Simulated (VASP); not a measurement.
# W₆NH₃: convergence, adsorption on a surface

W₆NH₃, slab, 10 atoms in the cell. R2SCAN; PAW potentials W_sv, N, H (PBE set). VASP 6.6.1.

Wanted: adsorption energy within 0.03 eV per adsorbate; forces on adsorbate within 0.05 eV/Å.

Crystal: W, Im-3m; k-point spacing in the plane (1/Å): 0.3; Face: (1 1 1); Atomic planes: 6.

Adsorption energy: slab with the adsorbate less the clean slab less (an NH₃ molecule); negative if the adsorbate binds.

## Vacuum (Å)

| Vacuum (Å) | Adsorption energy (eV per adsorbate) | Forces on adsorbate, largest deviation (eV/Å) |
|---|---|---|
| 8 | 0.467 | 0.010 |
| 10 (reference) | 0.467 | 0.000 |

## Question

The rows run from the loosest to the tightest. For each series: choose the loosest value from which every tighter one stays within half of the tolerance.

## Answer

- vacuum (Å): 8

## The input

INCAR.step1:
```
ALGO = Normal ; EDIFF = 1E-6
EDIFFG = -0.01 ; ENCUT = 525
IBRION = 2 ; ISMEAR = 0
ISYM = 0 ; LASPH = True
LCHARG = False ; LMIXTAU = True
LREAL = False ; LWAVE = False
METAGGA = R2SCAN ; NELM = 120
NSW = 40 ; PREC = Accurate
SIGMA = 0.01
```

INCAR.step2:
```
ALGO = Normal ; AMIN = 0.01
DIPOL = 0.5 0.5 0.5 ; EDIFF = 1E-6
ENCUT = 525 ; IDIPOL = 3
ISMEAR = 1 ; KPAR = 4
LASPH = True ; LCHARG = False
LDIPOL = True ; LMIXTAU = True
LREAL = Auto ; LVACPOTAV = True
LVHAR = True ; LWAVE = False
METAGGA = R2SCAN ; NELM = 120
PREC = Accurate ; SIGMA = 0.1
```

KPOINTS.step1:
```
Automatic mesh
0
Gamma
  1 1 1
  0 0 0
```

KPOINTS.step2:
```
Automatic mesh
0
Gamma
  6 6 1
  0 0 0
```

POSCAR.step1:
```
H3N
1.0
   11.6200000000      0.0000000000      0.0000000000
    0.0000000000     11.9200000000      0.0000000000
    0.0000000000      0.0000000000     12.2200000000
N H
1 3
Direct
    0.4797762479      0.5000000000      0.4844517185
    0.5606712565      0.5000000000      0.5155482815
    0.4393287435      0.5679530201      0.5155482815
    0.4393287435      0.4320469799      0.5155482815
```

POSCAR.step2:
```
W
1.0
    4.4854116415      0.0000000000      0.0000000000
   -2.2427058208      3.8844804279      0.0000000000
    0.0000000000      0.0000000000     12.5779040861
W
6
Direct
    0.3333333333      0.1666666667      0.3180180078
    0.0000000000      0.5000000000      0.3908108046
    0.6666666667      0.8333333333      0.4636036016
    0.3333333334      0.1666666666      0.5363963984
    0.0000000000      0.5000000000      0.6091891954
    0.6666666667      0.8333333333      0.6819819922
```

POSCAR.step3:
```
H3W6N
1.0
    4.4854116415      0.0000000000      0.0000000000
   -2.2427058208      3.8844804279      0.0000000000
    0.0000000000      0.0000000000     14.3771780601
W N H
6 1 3
Direct
    0.3333333333      0.1666666667      0.2782187146
    0.0000000000      0.5000000000      0.3419016441
    0.6666666667      0.8333333333      0.4055845737
    0.3333333334      0.1666666666      0.4692675032
    0.0000000000      0.5000000000      0.5329504328
    0.6666666667      0.8333333333      0.5966333623
    0.1666666667      0.3333333333      0.6953505074
    0.3762349461      0.3333333333      0.7217812854
    0.1661435749      0.5418554292      0.7217812854
   -0.0423785209      0.1248112374      0.7217812854
```

Commands (each step's output is kept before the next begins):
```
cat potpaw_PBE.64/N/POTCAR potpaw_PBE.64/H/POTCAR > POTCAR
cp INCAR.step1 INCAR
cp KPOINTS.step1 KPOINTS
cp POSCAR.step1 POSCAR
mpirun -np 4 vasp_gam > vasp.out
cat potpaw_PBE.64/W_sv/POTCAR > POTCAR
rm WAVECAR CHG
cp INCAR.step2 INCAR
cp KPOINTS.step2 KPOINTS
cp POSCAR.step2 POSCAR
mpirun -np 4 vasp_std > vasp.out
cat potpaw_PBE.64/W_sv/POTCAR potpaw_PBE.64/N/POTCAR potpaw_PBE.64/H/POTCAR > POTCAR
rm WAVECAR CHG
cp POSCAR.step3 POSCAR
mpirun -np 4 vasp_std > vasp.out
```

Limits: NH3 on the (111) face, one per 1×1 surface cell, energies counted from the clean slab and an NH₃ molecule, negative if the adsorbate binds; the slab and the adsorbate keep their starting positions, so the energy isn't that of the relaxed adsorbate, and a positive one only means uphill from that reference; the program found no field-free region, so the vacuum level is rough.

The chosen input took VASP 6.6.1 1882 s on 4 cores (Intel Xeon Platinum 8375C @ 2.90GHz (Ice Lake)), a shared host.

## An input that fails: one k point in the plane

It runs to its end, but against the unchanged starting input it is off by 0.102 eV per adsorbate in the adsorption energy, 0.502 eV/Å in the forces on adsorbate.

k mesh: 6 × 6 × 1 becomes 1 × 1 × 1.

Changes against the starting input:
```
(steps 2 and 3)
- KPAR = 4
```
